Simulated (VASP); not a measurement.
# CdFe: a set of VASP runs, part 2 of 3

How do the results for CdFe move with the method? The cell is invented: it takes the structure of a Materials Project entry for MgCd (space group 164 there), with some of its atoms replaced by other elements, volume scaled by an estimate. It may not be a known or stable phase. Left out of this account: 1 further run (relaxation: it ended without a result to show).

VASP 6.6.1, plane waves and PAW; the level of theory is named at each step.

So far, pressure (GPa): step 2 (relaxation of the start cell) 0.00640.

**3. Second relaxation**

Level of this step: PBE, spin-polarised from a ferromagnetic start; plane waves and PAW (Cd, Fe); invented cell (VASP).

A relaxation keeps the plane waves of the cell it began with, so it is repeated from the new cell, on a basis made for it.

File INCAR:

```
SYSTEM = CdFe
PREC = Accurate
ENCUT = 400
EDIFF = 1E-06
NELM = 100
ISMEAR = -1
SIGMA = 0.05
LREAL = .FALSE.
ALGO = Normal
GGA = PE
NBANDS = 28
ISPIN = 2
MAGMOM = 0 0 3 3
LMAXMIX = 4
LORBIT = 11
LWAVE = .FALSE.
LCHARG = .FALSE.
KPAR = 2
IBRION = 2
NSW = 60
ISIF = 3
EDIFFG = -0.01
```

File POSCAR:

```
CdFe
1.0
    2.9391405026      0.0000000000      0.0000000000
   -1.4695702513      2.5453704418      0.0000000000
    0.0000000000      0.0000000000      8.9957979564
Cd Fe
2 2
Direct
    0.6666666700      0.3333333300      0.8494461101
    0.3333333300      0.6666666700      0.1505538899
    0.3333333300      0.6666666700      0.5924664535
    0.6666666700      0.3333333300      0.4075335465
```

File KPOINTS:

```
Automatic mesh
0
Gamma
10 10 3
0 0 0
```

PAW data sets: Cd and Fe (PBE family, release 64).

Launch:

```console
> mpirun -np 2 vasp_std
```

The log of the run:

```text
[... set-up lines as in an earlier step ...]
 entering main loop
       N       E                     dE             d eps       ncg     rms          rms(c)
DAV:   1     0.306797267833E+03    0.30680E+03   -0.16178E+04  4032   0.133E+03
DAV:   2    -0.645908128593E+00   -0.30744E+03   -0.29021E+03  4036   0.352E+02
DAV:   3    -0.182881354951E+02   -0.17642E+02   -0.17020E+02  4564   0.108E+02
DAV:   4    -0.185614665213E+02   -0.27333E+00   -0.27270E+00  4464   0.132E+01
DAV:   5    -0.185646741397E+02   -0.32076E-02   -0.32072E-02  4496   0.135E+00    0.128E+01
DAV:   6    -0.172725763278E+02    0.12921E+01   -0.12994E+01  4560   0.375E+01    0.895E+00
DAV:   7    -0.171093207847E+02    0.16326E+00   -0.68115E+00  5328   0.221E+01    0.853E+00
DAV:   8    -0.168859046960E+02    0.22342E+00   -0.84670E-01  5168   0.878E+00    0.340E+00
DAV:   9    -0.168691835785E+02    0.16721E-01   -0.27875E-01  5456   0.385E+00    0.148E+00
DAV:  10    -0.168698355470E+02   -0.65197E-03   -0.23602E-02  4736   0.154E+00    0.532E-01
DAV:  11    -0.168724203939E+02   -0.25848E-02   -0.58974E-03  4772   0.551E-01    0.111E-01
DAV:  12    -0.168725143540E+02   -0.93960E-04   -0.21440E-04  4668   0.105E-01    0.416E-02
DAV:  13    -0.168725252403E+02   -0.10886E-04   -0.91151E-06  4264   0.225E-02    0.195E-02
DAV:  14    -0.168725356382E+02   -0.10398E-04   -0.53253E-06  3940   0.183E-02    0.854E-03
DAV:  15    -0.168725374010E+02   -0.17628E-05   -0.10618E-06  2628   0.100E-02    0.245E-03
DAV:  16    -0.168725374340E+02   -0.33031E-07   -0.24511E-07  2204   0.446E-03
   1 F= -.16872537E+02 E0= -.16859363E+02  d E =-.168725E+02  mag=     5.1965
 curvature:   0.00 expect dE= 0.000E+00 dE for cont linesearch  0.000E+00
 trial: gam= 0.00000 g(F)=  0.606E-05 g(S)=  0.853E-04 ort = 0.000E+00 (trialstep = 0.100E+01)
 search vector abs. value=  0.914E-04
 bond charge predicted
       N       E                     dE             d eps       ncg     rms          rms(c)
DAV:   1    -0.168736038032E+02   -0.10664E-02   -0.25026E-02  4344   0.164E+00    0.264E-01
DAV:   2    -0.168729824901E+02    0.62131E-03   -0.60079E-03  4652   0.909E-01    0.223E-01
DAV:   3    -0.168726520999E+02    0.33039E-03   -0.17914E-03  5352   0.451E-01    0.103E-01
DAV:   4    -0.168726076349E+02    0.44465E-04   -0.94402E-05  5120   0.974E-02    0.508E-02
DAV:   5    -0.168725888477E+02    0.18787E-04   -0.25336E-05  5328   0.387E-02    0.167E-02
DAV:   6    -0.168725878373E+02    0.10104E-05   -0.50576E-06  4076   0.247E-02    0.538E-03
DAV:   7    -0.168725878198E+02    0.17457E-07   -0.25841E-07  2168   0.516E-03
   2 F= -.16872588E+02 E0= -.16859405E+02  d E =-.503858E-04  mag=     5.2083
 trial-energy change:   -0.000050  1 .order   -0.000053   -0.000091   -0.000015
 step:   1.2013(harm=  1.2013)  dis= 0.00039  next Energy=   -16.872592 (dE=-0.549E-04)
 reached required accuracy - stopping structural energy minimisation
```

Run time: 69 s. Hardware: 2 MPI ranks of Intel Xeon 6975P-C (Granite Rapids), shared host; peak memory 0.42 GiB; 2.2 min of CPU time.

Parts of OUTCAR (step 3):

```text
  LATTYP: Found a hexagonal cell.
 ALAT       =     2.9391405026
 C/A-ratio  =     3.0606900039

The static configuration has the point symmetry D_3d.

 Found     36 irreducible k-points:

   ENCUT  =  400.0 eV  29.40 Ry    5.42 a.u.   4.79  4.79 14.67*2*pi/ulx,y,z

   NELECT =      40.0000    total number of electrons

 E-fermi :   3.6939

 spin component 1
 k-point     1 :       0.0000    0.0000    0.0000
  band No.  band energies     occupation
    ...
     20       2.2854      1.00000
     21       2.2854      1.00000
     22       3.1262      0.99999
     23       3.1262      0.99999
     24       3.6898      0.52067
     25       5.4316      0.00000
     26      14.4412      0.00000
     27      14.4745      0.00000
     28      18.7040      0.00000

 k-point     2 :       0.1000    0.0000    0.0000
  band No.  band energies     occupation
    ...
     19       1.8112      1.00000
     20       2.2449      1.00000
     21       2.2846      1.00000
     22       2.6989      1.00000
     23       3.1359      0.99999
     24       4.2937      0.00001
     25       5.6135      0.00000
     26      14.6469      0.00000
     27      14.6774      0.00000
     28      16.1304      0.00000

 k-point     3 :       0.2000    0.0000    0.0000
  band No.  band energies     occupation
    ...
     19       2.0167      1.00000
     20       2.1365      1.00000
     21       2.3188      1.00000
     22       2.4036      1.00000
     23       3.1494      0.99998
     24       5.3343      0.00000
     25       6.1527      0.00000
     26      12.2889      0.00000
     27      14.1631      0.00000
     28      14.6749      0.00000

 k-point     4 :       0.3000    0.0000    0.0000
  band No.  band energies     occupation
    ...
     19       1.8298      1.00000
     20       2.2465      1.00000
     21       2.4230      1.00000
     22       2.5688      1.00000
     23       3.1475      0.99998
     24       6.6688      0.00000
     25       6.9919      0.00000
     26       8.6976      0.00000
     27      10.7429      0.00000
     28      11.5177      0.00000

  Total       -0.0213534     -0.0213534      0.0249917      0.0000000      0.0000000      0.0000000
  in kB       -0.5076439     -0.5076439      0.5941384      0.0000000      0.0000000      0.0000000
  external PRESSURE =      -0.1403831 kB  Pullay stress =       0.0000000 kB

  energy-cutoff  :      400.00
  volume of cell :       67.39
      direct lattice vectors                 reciprocal lattice vectors
     2.939779589  0.000000000 -0.000000000     0.340161556  0.196392358 -0.000000000
    -1.469889795  2.545923907  0.000000000     0.000000000  0.392784716  0.000000000
     0.000000000  0.000000000  9.004492257     0.000000000  0.000000000  0.111055679

 POSITION                                       TOTAL-FORCE (eV/Angst)
 -----------------------------------------------------------------------------------
      1.46989      0.84864      7.64916         0.000000      0.000000      0.002703
     -0.00000      1.69728      1.35534        -0.000000      0.000000     -0.002703
     -0.00000      1.69728      5.33506        -0.000000      0.000000     -0.003247
      1.46989      0.84864      3.66943         0.000000     -0.000000      0.003247
 -----------------------------------------------------------------------------------
    total drift:                               -0.000000      0.000000      0.000000

  FREE ENERGIE OF THE ION-ELECTRON SYSTEM (eV)
  ---------------------------------------------------
  free  energy   TOTEN  =       -16.8725878198 eV

  energy  without entropy=      -16.8462226623  energy(sigma->0) =      -16.85940524

 total charge
# of ion       s       p       d       tot
------------------------------------------
    1        0.536   0.364   9.475  10.375
    2        0.536   0.364   9.475  10.375
    3        0.426   0.378   6.199   7.004
    4        0.426   0.378   6.199   7.004
--------------------------------------------------
tot          1.925   1.484  31.349  34.758

 magnetization (x)
# of ion       s       p       d       tot
------------------------------------------
    1       -0.016  -0.012   0.004  -0.024
    2       -0.016  -0.012   0.004  -0.024
    3       -0.009  -0.025   2.658   2.624
    4       -0.009  -0.025   2.658   2.624
--------------------------------------------------
tot         -0.050  -0.073   5.324   5.201

[... 4 parts as in an earlier step ...]

[... 11 further parts left out ...]
```

CONTCAR:

```
CdFe
   1.00000000000000
     2.9397795890239267    0.0000000000000000   -0.0000000000000000
    -1.4698897945119633    2.5459239069443860    0.0000000000000000
     0.0000000000000000    0.0000000000000000    9.0044922566738688
  Cd              Fe
     2     2
Direct
     0.6666666699999979    0.3333333300000021    0.8494821704122809
     0.3333333300000021    0.6666666699999979    0.1505178295877191
     0.3333333300000021    0.6666666699999979    0.5924889712058274
     0.6666666699999979    0.3333333300000021    0.4075110287941725
```

Little changed from the start: no atom moved by 0.005 Å and no cell edge by 0.1 %.

This step gave:

- free energy (TOTEN): -16.87 eV
- energy at zero smearing: -16.86 eV
- Fermi energy: 3.694 eV
- pressure: -0.01404 GPa
- moment of the cell, from the last line of the log: 5.208 μB
- SCF cycles over all ionic steps: 23

It ends with a largest force of 0.003 eV/Å and a pressure of -0.01 GPa. The volume moved by only 0.14 %, so the volume is settled.

**4. Reference run**

A single point gives energy, forces and stress at these settings.

INCAR, as its differences from that of step 3:

```diff
@@ -18,5 +18,2 @@
 KPAR = 2
-IBRION = 2
-NSW = 60
-ISIF = 3
-EDIFFG = -0.01
+ISIF = 2
```

File POSCAR:

```
CdFe
1.0
    2.9397795890      0.0000000000      0.0000000000
   -1.4698897945      2.5459239069      0.0000000000
    0.0000000000      0.0000000000      9.0044922567
Cd Fe
2 2
Direct
    0.6666666700      0.3333333300      0.8494821704
    0.3333333300      0.6666666700      0.1505178296
    0.3333333300      0.6666666700      0.5924889712
    0.6666666700      0.3333333300      0.4075110288
```

KPOINTS is that of step 3.

Launch:

```console
> mpirun -np 2 vasp_std
```

The log of the run:

```text
[... set-up lines as in an earlier step ...]
 entering main loop
       N       E                     dE             d eps       ncg     rms          rms(c)
DAV:   1     0.307099189376E+03    0.30710E+03   -0.16216E+04  4032   0.133E+03
DAV:   2    -0.128038825791E+00   -0.30723E+03   -0.28944E+03  4040   0.352E+02
DAV:   3    -0.182714348750E+02   -0.18143E+02   -0.17553E+02  4544   0.109E+02
DAV:   4    -0.185606414955E+02   -0.28921E+00   -0.28833E+00  4504   0.135E+01
DAV:   5    -0.185639914729E+02   -0.33500E-02   -0.33494E-02  4516   0.138E+00    0.128E+01
DAV:   6    -0.172787769790E+02    0.12852E+01   -0.13064E+01  4556   0.376E+01    0.897E+00
DAV:   7    -0.171062606067E+02    0.17252E+00   -0.68052E+00  5324   0.221E+01    0.850E+00
DAV:   8    -0.168867931495E+02    0.21947E+00   -0.83878E-01  5172   0.873E+00    0.340E+00
DAV:   9    -0.168698690797E+02    0.16924E-01   -0.27843E-01  5464   0.386E+00    0.148E+00
DAV:  10    -0.168705461117E+02   -0.67703E-03   -0.23668E-02  4704   0.154E+00    0.530E-01
DAV:  11    -0.168731158386E+02   -0.25697E-02   -0.59260E-03  4776   0.553E-01    0.109E-01
DAV:  12    -0.168732072883E+02   -0.91450E-04   -0.20892E-04  4680   0.105E-01    0.412E-02
DAV:  13    -0.168732187368E+02   -0.11448E-04   -0.90571E-06  4296   0.224E-02    0.195E-02
DAV:  14    -0.168732294159E+02   -0.10679E-04   -0.55246E-06  3952   0.186E-02    0.827E-03
DAV:  15    -0.168732312026E+02   -0.17867E-05   -0.10382E-06  2628   0.993E-03    0.237E-03
DAV:  16    -0.168732312113E+02   -0.87107E-08   -0.24248E-07  2212   0.439E-03
   1 F= -.16873231E+02 E0= -.16860049E+02  d E =-.263647E-01  mag=     5.2084
```

Elapsed: 46 s, on 2 MPI ranks; peak memory 0.42 GiB.

From OUTCAR (step 4):

```text
  LATTYP: Found a hexagonal cell.
 ALAT       =     2.9397795890
 C/A-ratio  =     3.0629820992

The static configuration has the point symmetry D_3d.

 Found     36 irreducible k-points:

   ENCUT  =  400.0 eV  29.40 Ry    5.42 a.u.   4.79  4.79 14.68*2*pi/ulx,y,z

   NELECT =      40.0000    total number of electrons

 E-fermi :   3.6939

 spin component 1
 k-point     1 :       0.0000    0.0000    0.0000
  band No.  band energies     occupation
    ...
     20       2.2854      1.00000
     21       2.2854      1.00000
     22       3.1262      0.99999
     23       3.1262      0.99999
     24       3.6898      0.52079
     25       5.4315      0.00000
     26      14.4412      0.00000
     27      14.4745      0.00000
     28      18.7040      0.00000

 k-point     2 :       0.1000    0.0000    0.0000
  band No.  band energies     occupation
    ...
     19       1.8112      1.00000
     20       2.2449      1.00000
     21       2.2846      1.00000
     22       2.6990      1.00000
     23       3.1359      0.99999
     24       4.2937      0.00001
     25       5.6135      0.00000
     26      14.6469      0.00000
     27      14.6774      0.00000
     28      16.1304      0.00000

 k-point     3 :       0.2000    0.0000    0.0000
  band No.  band energies     occupation
    ...
     19       2.0167      1.00000
     20       2.1365      1.00000
     21       2.3188      1.00000
     22       2.4036      1.00000
     23       3.1494      0.99998
     24       5.3343      0.00000
     25       6.1527      0.00000
     26      12.2888      0.00000
     27      14.1631      0.00000
     28      14.6749      0.00000

 k-point     4 :       0.3000    0.0000    0.0000
  band No.  band energies     occupation
    ...
     19       1.8298      1.00000
     20       2.2465      1.00000
     21       2.4230      1.00000
     22       2.5688      1.00000
     23       3.1475      0.99998
     24       6.6688      0.00000
     25       6.9919      0.00000
     26       8.6976      0.00000
     27      10.7429      0.00000
     28      11.5176      0.00000

  Total       -0.0246279     -0.0246279      0.0253522      0.0000000      0.0000000      0.0000000
  in kB       -0.5854886     -0.5854887      0.6027089      0.0000000      0.0000000      0.0000000
  external PRESSURE =      -0.1894228 kB  Pullay stress =       0.0000000 kB

  energy-cutoff  :      400.00
  volume of cell :       67.39
      direct lattice vectors                 reciprocal lattice vectors
     2.939779589  0.000000000  0.000000000     0.340161556  0.196392358  0.000000000
    -1.469889795  2.545923907  0.000000000     0.000000000  0.392784716  0.000000000
     0.000000000  0.000000000  9.004492257     0.000000000  0.000000000  0.111055679

 POSITION                                       TOTAL-FORCE (eV/Angst)
 -----------------------------------------------------------------------------------
      1.46989      0.84864      7.64916        -0.000000      0.000000      0.002678
     -0.00000      1.69728      1.35534         0.000000     -0.000000     -0.002678
     -0.00000      1.69728      5.33506         0.000000     -0.000000     -0.003250
      1.46989      0.84864      3.66943        -0.000000      0.000000      0.003250
 -----------------------------------------------------------------------------------
    total drift:                               -0.000000      0.000000      0.000000

  FREE ENERGIE OF THE ION-ELECTRON SYSTEM (eV)
  ---------------------------------------------------
  free  energy   TOTEN  =       -16.8732312113 eV

  energy  without entropy=      -16.8468665047  energy(sigma->0) =      -16.86004886

[... 7 parts as in an earlier step ...]

[... 9 further parts left out ...]
```

Numbers from this step:

* SCF cycles: 16
* pressure: -0.01894 GPa

The pressure is -0.02 GPa and the largest force 0.003 eV/Å.

**5. Relaxing cell and atoms (LDA + SOC, cell expanded, through ASE), changed input**

This step: LDA, spin-orbit coupling, spin-polarised from an antiferromagnetic start; plane waves and PAW (Cd, Fe); invented cell (VASP 6.6.1).

Properties are meant for the cell that this level of theory prefers, so cell and atoms are relaxed first (ISIF = 3) until forces and stress are small; EDIFFG sets the threshold. LDA, the lowest rung, knows the local density alone. Spin-orbit coupling needs spinors and the noncollinear program, where each band holds one electron. Some settings are moved from the usual, to see what they do.

File run.py:

```python
import numpy as np
from ase.calculators.vasp import Vasp
from ase.io import read

atoms = read('CdFe.xyz')

calc = Vasp(
    xc='lda',
    pp='LDA',
    prec='Accurate',
    encut=400,
    ediff=1e-06,
    nelm=100,
    ismear=0,
    sigma=0.05,
    lreal='Auto',
    algo='Normal',
    lnoncollinear=True,
    nbands=52,
    gga_compat=False,
    lasph=True,
    lsorbit=True,
    lorbmom=True,
    isym=-1,
    lmaxmix=4,
    lorbit=11,
    lwave=False,
    lcharg=False,
    kpar=2,
    ibrion=2,
    nsw=60,
    isif=3,
    ediffg=-0.02,
    pstress=300,
    pp_version='64',
    setups={'Cd': '', 'Fe': ''},
    kpts=(8, 8, 3),
    gamma=True,
    txt='vasp.out',
    custom={'MAGMOM': '0 0 0 0 0 0 2.121 2.121 0 -2.121 -2.121 -0'},
)
atoms.calc = calc

print("energy (eV):", round(atoms.get_potential_energy(), 6))
print("Fermi level (eV):", round(calc.get_fermi_level(), 4))
print("forces (eV/A):")
print(np.round(atoms.get_forces(), 4))
print("stress (GPa, Voigt, tension positive):", np.round(atoms.get_stress() * 160.21766, 3))
print("cell (A, degrees):", np.round(atoms.cell.cellpar(), 4))
print("volume (A^3):", round(atoms.get_volume(), 4))
print("positions:")
print(np.round(atoms.get_scaled_positions(), 5))
```

File CdFe.xyz:

```xyz
4
Lattice="3.0161714314 0.0000000000 0.0000000000 -1.5080857157 2.6120811857 0.0000000000 0.0000000000 0.0000000000 9.2384791026" Properties=species:S:1:pos:R:3 pbc="T T T"
Cd     1.5080857308      0.8706937199      7.8479232793
Cd    -0.0000000151      1.7413874658      1.3905558233
Fe    -0.0000000151      1.7413874658      5.4736969790
Fe     1.5080857308      0.8706937199      3.7647821236
```

PAW data sets: Cd and Fe (LDA family, release 64).

Launch:

```console
> export ASE_VASP_COMMAND="mpirun -np 2 vasp_ncl"
> python run.py
```

Wall time 11 min (2 MPI ranks).

ASE turned this into the INCAR:

```
ENCUT = 400.000000
PSTRESS = 300.000000
SIGMA = 0.050000
EDIFF = 1.00e-06
EDIFFG = -2.00e-02
ALGO = Normal
PREC = Accurate
IBRION = 2
ISIF = 3
ISMEAR = 0
ISYM = -1
KPAR = 2
LMAXMIX = 4
LORBIT = 11
NBANDS = 52
NELM = 100
NSW = 60
LASPH = .TRUE.
LCHARG = .FALSE.
LWAVE = .FALSE.
LSORBIT = .TRUE.
LNONCOLLINEAR = .TRUE.
GGA_COMPAT = .FALSE.
LORBMOM = .TRUE.
LREAL = Auto
MAGMOM = 0 0 0 0 0 0 2.121 2.121 0 -2.121 -2.121 -0  # <Custom ASE key>
```

The KPOINTS that ASE wrote:

```
KPOINTS created by Atomic Simulation Environment
0
Gamma
8 8 3
0 0 0
```

vasp.out:

```text

```

The run was cut off at its time limit.

PSTRESS = 300 sets a target pressure of 30 GPa, a physical condition rather than a numerical setting.

[end of part 2 of 3]

[Lines on the potential files, build, host, timing and source positions are cut from VASP's logs without a mark.]

[Logs are printed without paths, hosts, clocks, repeated set-up lines and the standing remarks that a program may print on its own settings, such as how far it seeks lower states.]

[Hosts, paths, dates, database ids (printed as entryN), source tags and the programs' standing remarks are cut or masked in the printed files.]

[A measured line is paired with the nearest computed mode of its activity, which favours agreement.]

[In band tables of VASP the shares of atoms and orbitals are scaled to a sum of 1 inside the atoms' spheres.]
